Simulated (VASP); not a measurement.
# CdGeAs2: cell size against the level of theory, part 2 of 3

Which functional gives the lattice of CdGeAs2 as experiment finds it, and is a dearer one worth its cost? LASPH is on for some levels and off for others; the table marks which. The start is a computed cell from the Materials Project.

VASP 6.6.1, plane waves and PAW; the level of theory is named at each step.

So far. Step 2 (Relaxation with LDA): It ends with forces under 0.001 eV/Å and a pressure of -0.02 GPa. The conventional cell has a = 5.895 and c = 11.241 Å.

**3. Relaxation with PBEsol**

This step: PBEsol; plane waves and PAW (Cd, Ge_d, As) (VASP 6.6.1).

PBEsol restores the gradient expansion of exchange and is tuned for the cells of solids.

INCAR

```
SYSTEM = CdGeAs2
PREC = Accurate
ENCUT = 520
EDIFF = 1E-06
NELM = 100
ISMEAR = -1
SIGMA = 0.05
LREAL = .FALSE.
ALGO = Normal
GGA = PS
NBANDS = 44
LORBIT = 11
LWAVE = .FALSE.
LCHARG = .FALSE.
KPAR = 8
IBRION = 2
NSW = 60
ISIF = 3
EDIFFG = -0.01
```

POSCAR

```
CdGeAs2
1.0
   -2.9888745628      2.9888745628      5.6642966801
    2.9888745628     -2.9888745628      5.6642966801
    2.9888745628      2.9888745628     -5.6642966801
Cd Ge As
2 2 4
Direct
    0.2500000000      0.7500000000      0.5000000000
    0.5000000000      0.5000000000      0.0000000000
    0.0000000000      0.0000000000      0.0000000000
    0.7500000000      0.2500000000      0.5000000000
    0.8750000000      0.3462175700      0.9712175700
    0.6537824300      0.6250000000      0.5287824300
    0.3750000000      0.9037824300      0.0287824300
    0.0962175700      0.1250000000      0.4712175700
```

KPOINTS

```
Automatic mesh
0
Gamma
6 6 6
0 0 0
```

PAW data sets: Cd, Ge_d and As (PBE family, release 64).

Launch:

```
mpirun -np 8 vasp_std
```

The log of the run:

```text
[banner, memory and clock lines left out]
running    8 mpi-ranks, on    1 nodes
 distrk:  each k-point on    1 cores,    8 groups
 distr:  one band on    1 cores,    1 groups

 POSCAR found type information on POSCAR CdGeAs
 POSCAR found :  3 types and       8 ions
 [... a notice as in an earlier step ...]

 [... a notice as in an earlier step ...]

 LDA part: xc-table for (Slater+PW92), standard interpolation
 POSCAR, INCAR and KPOINTS ok, starting setup
 FFT: planning ... GRIDC
 FFT: planning ... GRID_SOFT
 FFT: planning ... GRID
 WAVECAR not read
 entering main loop
       N       E                     dE             d eps       ncg     rms          rms(c)
DAV:   1     0.695098496820E+03    0.69510E+03   -0.33285E+04  3392   0.264E+03
DAV:   2     0.753631416582E+02   -0.61974E+03   -0.60123E+03  2680   0.810E+02
DAV:   3    -0.277092827110E+02   -0.10307E+03   -0.10102E+03  3020   0.182E+02
DAV:   4    -0.339860352402E+02   -0.62768E+01   -0.62499E+01  3120   0.509E+01
DAV:   5    -0.341197997241E+02   -0.13376E+00   -0.13366E+00  3080   0.768E+00    0.834E+00
DAV:   6    -0.332283930849E+02    0.89141E+00   -0.19608E+00  3084   0.118E+01    0.646E+00
DAV:   7    -0.331304580094E+02    0.97935E-01   -0.77801E-01  3136   0.371E+00    0.273E+00
DAV:   8    -0.331209641835E+02    0.94938E-02   -0.10051E-01  3016   0.257E+00    0.533E-01
DAV:   9    -0.331197701008E+02    0.11941E-02   -0.16464E-02  3072   0.126E+00    0.116E-01
DAV:  10    -0.331195140954E+02    0.25601E-03   -0.18836E-03  2928   0.371E-01    0.477E-02
DAV:  11    -0.331196144885E+02   -0.10039E-03   -0.73029E-04  3212   0.145E-01    0.346E-02
DAV:  12    -0.331195859500E+02    0.28539E-04   -0.17475E-04  2600   0.983E-02    0.147E-02
DAV:  13    -0.331195904098E+02   -0.44598E-05   -0.10076E-05  2640   0.231E-02    0.786E-03
DAV:  14    -0.331195884991E+02    0.19107E-05   -0.69539E-06  2844   0.208E-02    0.837E-04
DAV:  15    -0.331195885137E+02   -0.14614E-07   -0.11603E-06  1776   0.480E-03
   1 F= -.33119589E+02 E0= -.33119029E+02  d E =-.331196E+02
 curvature:   0.00 expect dE= 0.000E+00 dE for cont linesearch  0.000E+00
 trial: gam= 0.00000 g(F)=  0.535E-02 g(S)=  0.740E-02 ort = 0.000E+00 (trialstep = 0.100E+01)
 search vector abs. value=  0.127E-01
 bond charge predicted
       N       E                     dE             d eps       ncg     rms          rms(c)
DAV:   1    -0.332127750921E+02   -0.93187E-01   -0.17085E+00  3188   0.132E+01    0.192E+00
DAV:   2    -0.331419472094E+02    0.70828E-01   -0.18157E-01  3064   0.479E+00    0.807E-01
DAV:   3    -0.331293553033E+02    0.12592E-01   -0.25382E-02  3136   0.140E+00    0.557E-01
DAV:   4    -0.331266348169E+02    0.27205E-02   -0.48703E-03  3012   0.497E-01    0.123E-01
DAV:   5    -0.331264555629E+02    0.17925E-03   -0.13358E-03  3008   0.347E-01    0.652E-02
DAV:   6    -0.331264574419E+02   -0.18790E-05   -0.21948E-04  3092   0.108E-01    0.168E-02
DAV:   7    -0.331264521294E+02    0.53125E-05   -0.14429E-05  2704   0.313E-02    0.105E-02
DAV:   8    -0.331264522872E+02   -0.15774E-06   -0.51553E-06  2600   0.143E-02
   2 F= -.33126452E+02 E0= -.33125911E+02  d E =-.686377E-02
[...]
3 F= -.33126486E+02 E0= -.33125946E+02  d E =-.689700E-02
[...]
4 F= -.33128699E+02 E0= -.33128167E+02  d E =-.221391E-02
[...]
5 F= -.33128961E+02 E0= -.33128432E+02  d E =-.247574E-02
 curvature:  -0.96 expect dE=-0.647E-04 dE for cont linesearch -0.148E-07
 trial: gam=-0.00295 g(F)=  0.128E-05 g(S)=  0.663E-04 ort = 0.803E-05 (trialstep = 0.112E+01)
 search vector abs. value=  0.676E-04
 bond charge predicted
       N       E                     dE             d eps       ncg     rms          rms(c)
DAV:   1    -0.331292393210E+02   -0.27767E-03   -0.76153E-03  3024   0.601E-01    0.100E-01
DAV:   2    -0.331290888629E+02    0.15046E-03   -0.37412E-04  3072   0.210E-01    0.531E-02
DAV:   3    -0.331290343414E+02    0.54521E-04   -0.58292E-05  3376   0.630E-02    0.260E-02
DAV:   4    -0.331290243444E+02    0.99971E-05   -0.17017E-05  3312   0.341E-02    0.531E-03
DAV:   5    -0.331290244458E+02   -0.10147E-06   -0.37012E-06  2628   0.175E-02
   6 F= -.33129024E+02 E0= -.33128491E+02  d E =-.631921E-04
 trial-energy change:   -0.000063  1 .order   -0.000057   -0.000075   -0.000039
 step:   1.6123(harm=  2.3192)  dis= 0.00023  next Energy=   -33.129034 (dE=-0.724E-04)
 reached required accuracy - stopping structural energy minimisation
```

Run time: 2.7 min. Hardware: 8 MPI ranks of Intel Xeon 6975P-C (Granite Rapids), shared host; peak memory 5 GiB; 21 min of CPU time.

From OUTCAR (step 3):

```text
 Found     30 irreducible k-points:

   NELECT =      72.0000    total number of electrons

 E-fermi :   2.9703

 k-point     1 :       0.0000    0.0000    0.0000
  band No.  band energies     occupation
    ...
     33       0.7120      2.00000
     34       2.6703      1.99505
     35       2.7830      1.95385
     36       2.7830      1.95385
     37       3.0021      0.69156
     38       4.1375      0.00000
     39       4.5588      0.00000
     40       5.7693      0.00000
     41       5.7693      0.00000
     42       6.1539      0.00000
    ...

 k-point     2 :       0.1667   -0.0000    0.0000
  band No.  band energies     occupation
    ...
     32       0.6890      2.00000
     33       0.8436      2.00000
     34       1.3343      2.00000
     35       2.4496      1.99994
     36       2.8010      1.93442
     37       3.9318      0.00000
     38       4.5731      0.00000
     39       4.9747      0.00000
     40       5.4785      0.00000
     41       5.8236      0.00000
    ...

  Total       -0.0491314     -0.0491314      0.0356852      0.0000000      0.0000000      0.0000000
  in kB       -0.3925101     -0.3925101      0.2850885      0.0000000      0.0000000      0.0000000
  external PRESSURE =      -0.1666439 kB  Pullay stress =       0.0000000 kB

  energy-cutoff  :      520.00
  volume of cell :      200.55
      direct lattice vectors                 reciprocal lattice vectors
    -2.977639657  2.977639657  5.654765462     0.000000000  0.167918236  0.088420997
     2.977639657 -2.977639657  5.654765462     0.167918236  0.000000000  0.088420997
     2.977639657  2.977639657 -5.654765462     0.167918236  0.167918236  0.000000000

 POSITION                                       TOTAL-FORCE (eV/Angst)
 -----------------------------------------------------------------------------------
      2.97764     -0.00000      2.82738        -0.000000     -0.000000     -0.000000
      0.00000      0.00000      5.65477        -0.000000     -0.000000      0.000000
     -0.00000      0.00000      0.00000        -0.000000      0.000000      0.000000
     -0.00000      2.97764      2.82738        -0.000000     -0.000000     -0.000000
      1.33633      4.46646      1.41369        -0.000219     -0.000000     -0.000000
      1.48882      1.64131      4.24107        -0.000000      0.000219     -0.000000
      1.64131     -1.48882      7.06846         0.000219     -0.000000     -0.000000
      1.48882      1.33633     -1.41369        -0.000000     -0.000219     -0.000000
 -----------------------------------------------------------------------------------
    total drift:                               -0.000002     -0.000002     -0.000001

  FREE ENERGIE OF THE ION-ELECTRON SYSTEM (eV)
  ---------------------------------------------------
  free  energy   TOTEN  =       -33.1290244458 eV

  energy  without entropy=      -33.1279565693  energy(sigma->0) =      -33.12849051

 total charge
# of ion       s       p       d       tot
------------------------------------------
    1        0.499   0.365   9.507  10.371
    2        0.499   0.365   9.507  10.371
    3        1.129   1.148  10.056  12.333
    4        1.129   1.148  10.056  12.333
    5        1.234   1.521   0.032   2.786
    6        1.234   1.521   0.032   2.786
    7        1.234   1.521   0.032   2.786
    8        1.234   1.521   0.032   2.786
--------------------------------------------------
tot          8.192   9.109  39.251  56.553

[... 9 parts as in an earlier step ...]

[... 5 further parts left out ...]
```

The PAW data sets were made with PBE, which is usual practice but a small mismatch for other functionals.

Step by step:

```tsv
step	energy less that of the first step (eV)	largest force (eV/Å)	pressure (GPa)	volume (Å³)
1	0.0000	0.1665	-0.51	202.41
2	-0.0069	0.1036	0.16	200.08
3	-0.0069	0.0977	0.23	199.87
4	-0.0091	0.0296	0.08	200.28
5	-0.0094	0.0026	0.01	200.48
6	-0.0094	0.0002	-0.02	200.55
```

```tsv
conventional cell, symmetrised	before	after	change
a (Å)	5.978	5.955	-0.4 %
b (Å)	5.978	5.955	-0.4 %
c (Å)	11.329	11.310	-0.2 %
volume (Å³/atom)	25.30	25.07	-0.9 %
```

The atoms that moved most (Å, as changes of fractional coordinates times the final cell):

```tsv
atom	dx	dy	dz	length
As8	0.000	0.019	0.000	0.019
As5	0.019	0.000	0.000	0.019
As7	-0.019	0.000	0.000	0.019
As6	0.000	-0.019	0.000	0.019
```

Final coordinates:

```xyz
8
Lattice="-2.9776 2.9776 5.6548 2.9776 -2.9776 5.6548 2.9776 2.9776 -5.6548" Properties=species:S:1:pos:R:3 pbc="T T T"
Cd    2.9776    0.0000    2.8274
Cd    0.0000    0.0000    5.6548
Ge    0.0000    0.0000    0.0000
Ge    0.0000    2.9776    2.8274
As    1.3363    4.4665    1.4137
As    1.4888    1.6413    4.2411
As    1.6413   -1.4888    7.0685
As    1.4888    1.3363   -1.4137
```

Numbers from this step:

```yaml
free_energy_toten: -33.13 eV
energy_at_zero_smearing: -33.13 eV
fermi_energy: 2.970 eV
pressure: -0.01666 GPa
valence_top_at_k: 0.1667, 0, 0
scf_cycles_over_all_ionic_steps: 47
gap_on_the_k_mesh: 0.2011 eV
least_direct_gap_on_the_k_mesh: 0.2191 eV
```

It ends at 25.07 Å³/atom, -0.9 % from the start, with -0.02 GPa left. The conventional cell has a = 5.955 and c = 11.310 Å.

**4. Relaxation with PBE**

This step: PBE; plane waves and PAW (Cd, Ge_d, As) (VASP 6.6.1).

PBE, the usual starting point, adds the gradient of the density.

INCAR, as its differences from that of step 3:

```diff
@@ -9,3 +9,3 @@
 ALGO = Normal
-GGA = PS
+GGA = PE
 NBANDS = 44
```

POSCAR is that of step 3.

KPOINTS is that of step 3.

Launch:

```
mpirun -np 8 vasp_std
```

The log of the run:

```text
[banner, memory and clock lines left out]
running    8 mpi-ranks, on    1 nodes
[...]
[... a notice as in an earlier step ...]

 LDA part: xc-table for (Slater+PW92), standard interpolation
 POSCAR, INCAR and KPOINTS ok, starting setup
[...]
entering main loop
       N       E                     dE             d eps       ncg     rms          rms(c)
DAV:   1     0.699110301269E+03    0.69911E+03   -0.33367E+04  3400   0.264E+03
DAV:   2     0.783093808179E+02   -0.62080E+03   -0.60227E+03  2672   0.812E+02
DAV:   3    -0.244394310229E+02   -0.10275E+03   -0.10066E+03  2988   0.182E+02
DAV:   4    -0.306439771147E+02   -0.62045E+01   -0.61768E+01  3156   0.506E+01
[...]
DAV:  13    -0.298958385053E+02   -0.89467E-05   -0.18844E-05  2644   0.318E-02    0.111E-02
DAV:  14    -0.298958352494E+02    0.32558E-05   -0.14496E-05  2824   0.325E-02    0.834E-04
DAV:  15    -0.298958353874E+02   -0.13802E-06   -0.22505E-06  2332   0.673E-03
   1 F= -.29895835E+02 E0= -.29895262E+02  d E =-.298958E+02
[... from here on, the cycles between the ionic steps are left out ...]
   2 F= -.29951881E+02 E0= -.29951272E+02  d E =-.560454E-01
   3 F= -.29958052E+02 E0= -.29957453E+02  d E =-.622169E-01
   4 F= -.29958421E+02 E0= -.29957824E+02  d E =-.368653E-03
   5 F= -.29958670E+02 E0= -.29958075E+02  d E =-.617339E-03
[...]
reached required accuracy - stopping structural energy minimisation
```

The job ended after 2 min (8 MPI ranks; peak memory 4.9 GiB).

OUTCAR, selected parts (step 4):

```text
  Total       -0.0211217     -0.0211217      0.0498770      0.0000000     -0.0000000      0.0000000
  in kB       -0.1605747     -0.1605747      0.3791837      0.0000000     -0.0000000      0.0000000
  external PRESSURE =       0.0193448 kB  Pullay stress =       0.0000000 kB

 POSITION                                       TOTAL-FORCE (eV/Angst)
 -----------------------------------------------------------------------------------
      3.02885     -0.00000      2.87154        -0.000000      0.000000     -0.000000
      0.00000      0.00000      5.74308        -0.000000      0.000000      0.000000
     -0.00000      0.00000      0.00000        -0.000000      0.000000      0.000000
     -0.00000      3.02885      2.87154        -0.000000      0.000000      0.000000
      1.35091      4.54328      1.43577        -0.001655      0.000000      0.000000
      1.51443      1.67794      4.30731        -0.000000      0.001655     -0.000000
      1.67794     -1.51443      7.17885         0.001655      0.000000     -0.000000
      1.51443      1.35091     -1.43577        -0.000000     -0.001655      0.000000
 -----------------------------------------------------------------------------------
    total drift:                                0.000001      0.000001      0.000005

  FREE ENERGIE OF THE ION-ELECTRON SYSTEM (eV)
  ---------------------------------------------------
  free  energy   TOTEN  =       -29.9586696533 eV

  energy  without entropy=      -29.9574795741  energy(sigma->0) =      -29.95807461

[... 2 parts as in an earlier step ...]

[... 2 further parts left out ...]
[key lines of the parts left out:]
E-fermi :   2.6953
```

Step by step:

```tsv
step	energy less that of the first step (eV)	largest force (eV/Å)	pressure (GPa)	volume (Å³)
1	0.0000	0.1311	2.40	202.41
2	-0.0560	0.0233	-0.70	213.70
3	-0.0622	0.0480	-0.02	210.87
4	-0.0626	0.0294	-0.01	210.83
5	-0.0628	0.0017	0.00	210.75
```

```tsv
conventional cell, symmetrised	before	after	change
a (Å)	5.978	6.058	+1.3 %
b (Å)	5.978	6.058	+1.3 %
c (Å)	11.329	11.486	+1.4 %
volume (Å³/atom)	25.30	26.34	+4.1 %
```

The atoms that moved most (Å, as changes of fractional coordinates times the final cell):

```tsv
atom	dx	dy	dz	length
As8	0.000	0.011	0.000	0.011
As5	0.011	0.000	0.000	0.011
As7	-0.011	0.000	0.000	0.011
As6	0.000	-0.011	0.000	0.011
```

The relaxed structure:

```xyz
8
Lattice="-3.0289 3.0289 5.7431 3.0289 -3.0289 5.7431 3.0289 3.0289 -5.7431" Properties=species:S:1:pos:R:3 pbc="T T T"
Cd    3.0289    0.0000    2.8715
Cd    0.0000    0.0000    5.7431
Ge    0.0000    0.0000    0.0000
Ge    0.0000    3.0289    2.8715
As    1.3509    4.5433    1.4358
As    1.5144    1.6779    4.3073
As    1.6779   -1.5144    7.1788
As    1.5144    1.3509   -1.4358
```

It ends at 26.34 Å³/atom, +4.1 % from the start, with 0.00 GPa left. The conventional cell has a = 6.058 and c = 11.486 Å.

**5. Relaxation with r2SCAN**

This step: r2SCAN; plane waves and PAW (Cd, Ge_d, As) (VASP 6.6.1).

r2SCAN adds the kinetic-energy density, costs more than a GGA and is run with LASPH.

INCAR, as its differences from that of step 4:

```diff
@@ -9,3 +9,4 @@
 ALGO = Normal
-GGA = PE
+METAGGA = R2SCAN
+LASPH = .TRUE.
 NBANDS = 44
```

POSCAR is that of step 4.

KPOINTS is that of step 4.

Launch:

```
mpirun -np 8 vasp_std
```

The log of the run:

```text
[banner, memory and clock lines left out]
running    8 mpi-ranks, on    1 nodes
[...]
[... a notice as in an earlier step ...]

 [... a notice as in an earlier step ...]

 LDA part: xc-table for (None), standard interpolation
 POSCAR, INCAR and KPOINTS ok, starting setup
[...]
entering main loop
       N       E                     dE             d eps       ncg     rms          rms(c)
DAV:   1     0.610037579497E+03    0.61004E+03   -0.34173E+04  3396   0.271E+03
DAV:   2    -0.291904527211E+02   -0.63923E+03   -0.62002E+03  2664   0.834E+02
DAV:   3    -0.135006242093E+03   -0.10582E+03   -0.10374E+03  2988   0.187E+02
DAV:   4    -0.141372199017E+03   -0.63660E+01   -0.63382E+01  3140   0.519E+01
[...]
DAV:  13    -0.127959185508E+03   -0.21067E-05   -0.26287E-05  2912   0.387E-02    0.371E-03
DAV:  14    -0.127959188106E+03   -0.25981E-05   -0.19363E-06  2100   0.740E-03    0.121E-03
DAV:  15    -0.127959188306E+03   -0.20000E-06   -0.16460E-07  1588   0.326E-03
   1 F= -.12795919E+03 E0= -.12795879E+03  d E =-.127959E+03
[... from here on, the cycles between the ionic steps are left out ...]
   2 F= -.12795927E+03 E0= -.12795886E+03  d E =-.823329E-04
   3 F= -.12795927E+03 E0= -.12795886E+03  d E =-.830848E-04
   4 F= -.12795933E+03 E0= -.12795891E+03  d E =-.544082E-04
 trial-energy change:   -0.000054  1 .order   -0.000048   -0.000063   -0.000034
 step:   1.4194(harm=  2.1548)  dis= 0.00000  next Energy=  -127.959333 (dE=-0.618E-04)
 reached required accuracy - stopping structural energy minimisation
```

Elapsed: 5.2 min, on 8 MPI ranks; peak memory 5.2 GiB; 41 min of CPU time.

From OUTCAR (step 5):

```text
  Total        0.0144114      0.0144114     -0.0462530      0.0000000     -0.0000000      0.0000000
  in kB        0.1139518      0.1139518     -0.3657248      0.0000000     -0.0000000      0.0000000
  external PRESSURE =      -0.0459404 kB  Pullay stress =       0.0000000 kB

 POSITION                                       TOTAL-FORCE (eV/Angst)
 -----------------------------------------------------------------------------------
      2.99168     -0.00000      2.82993         0.000000      0.000000      0.000000
      2.99168      2.99168      0.00000         0.000000      0.000000      0.000000
      5.98336      0.00000      0.00000         0.000000      0.000000      0.000000
     -0.00000      2.99168      2.82993        -0.000000      0.000000     -0.000000
      1.32381      4.48752      1.41497        -0.001540      0.000000      0.000000
      1.49584      1.66787      4.24490         0.000000      0.001540     -0.000000
      1.66787     -1.49584      7.07483         0.001540      0.000000     -0.000000
      1.49584      1.32381     -1.41497        -0.000000     -0.001540      0.000000
 -----------------------------------------------------------------------------------
    total drift:                                0.000312      0.000312      0.000188

  FREE ENERGIE OF THE ION-ELECTRON SYSTEM (eV)
  ---------------------------------------------------
  free  energy   TOTEN  =      -127.9593257993 eV

  energy  without entropy=     -127.9585011508  energy(sigma->0) =     -127.95891348

[... 2 parts as in an earlier step ...]

[... 2 further parts left out ...]
[key lines of the parts left out:]
E-fermi :   2.8437
```

The gap is under twice the smearing width, so the edge states are partly filled and the run can't tell a small gap from a semimetal.

The steps of the relaxation:

```tsv
step	energy less that of the first step (eV)	largest force (eV/Å)	pressure (GPa)	volume (Å³)
1	0.0000	0.0038	0.06	202.41
2	-0.0001	0.0004	-0.03	202.68
3	-0.0001	0.0006	-0.02	202.68
4	-0.0001	0.0015	0.00	202.63
```

```tsv
conventional cell, symmetrised	before	after	change
a (Å)	5.978	5.983	+0.1 %
b (Å)	5.978	5.983	+0.1 %
c (Å)	11.329	11.320	-0.1 %
volume (Å³/atom)	25.30	25.33	+0.1 %
```

The relaxed structure:

```xyz
8
Lattice="-2.9917 2.9917 5.6599 2.9917 -2.9917 5.6599 2.9917 2.9917 -5.6599" Properties=species:S:1:pos:R:3 pbc="T T T"
Cd    2.9917    0.0000    2.8299
Cd    0.0000    0.0000    5.6599
Ge    0.0000    0.0000    0.0000
Ge    0.0000    2.9917    2.8299
As    1.3238    4.4875    1.4150
As    1.4958    1.6679    4.2449
As    1.6679   -1.4958    7.0748
As    1.4958    1.3238   -1.4150
```

It ends at 25.33 Å³/atom, +0.1 % from the start, with 0.00 GPa left. The conventional cell has a = 5.983 and c = 11.320 Å.

(Continued in part 3 of 3.)

[Lines on the potential files, build, host, timing and source positions are cut from VASP's logs without a mark.]

[Logs are printed without paths, hosts, clocks, repeated set-up lines and the standing remarks that a program may print on its own settings, such as how far it seeks lower states.]

[Hosts, paths, dates, database ids (printed as entryN), source tags and the programs' standing remarks are cut or masked in the printed files.]

[A measured line is paired with the nearest computed mode of its activity, which favours agreement.]

[In band tables of VASP the shares of atoms and orbitals are scaled to a sum of 1 inside the atoms' spheres.]
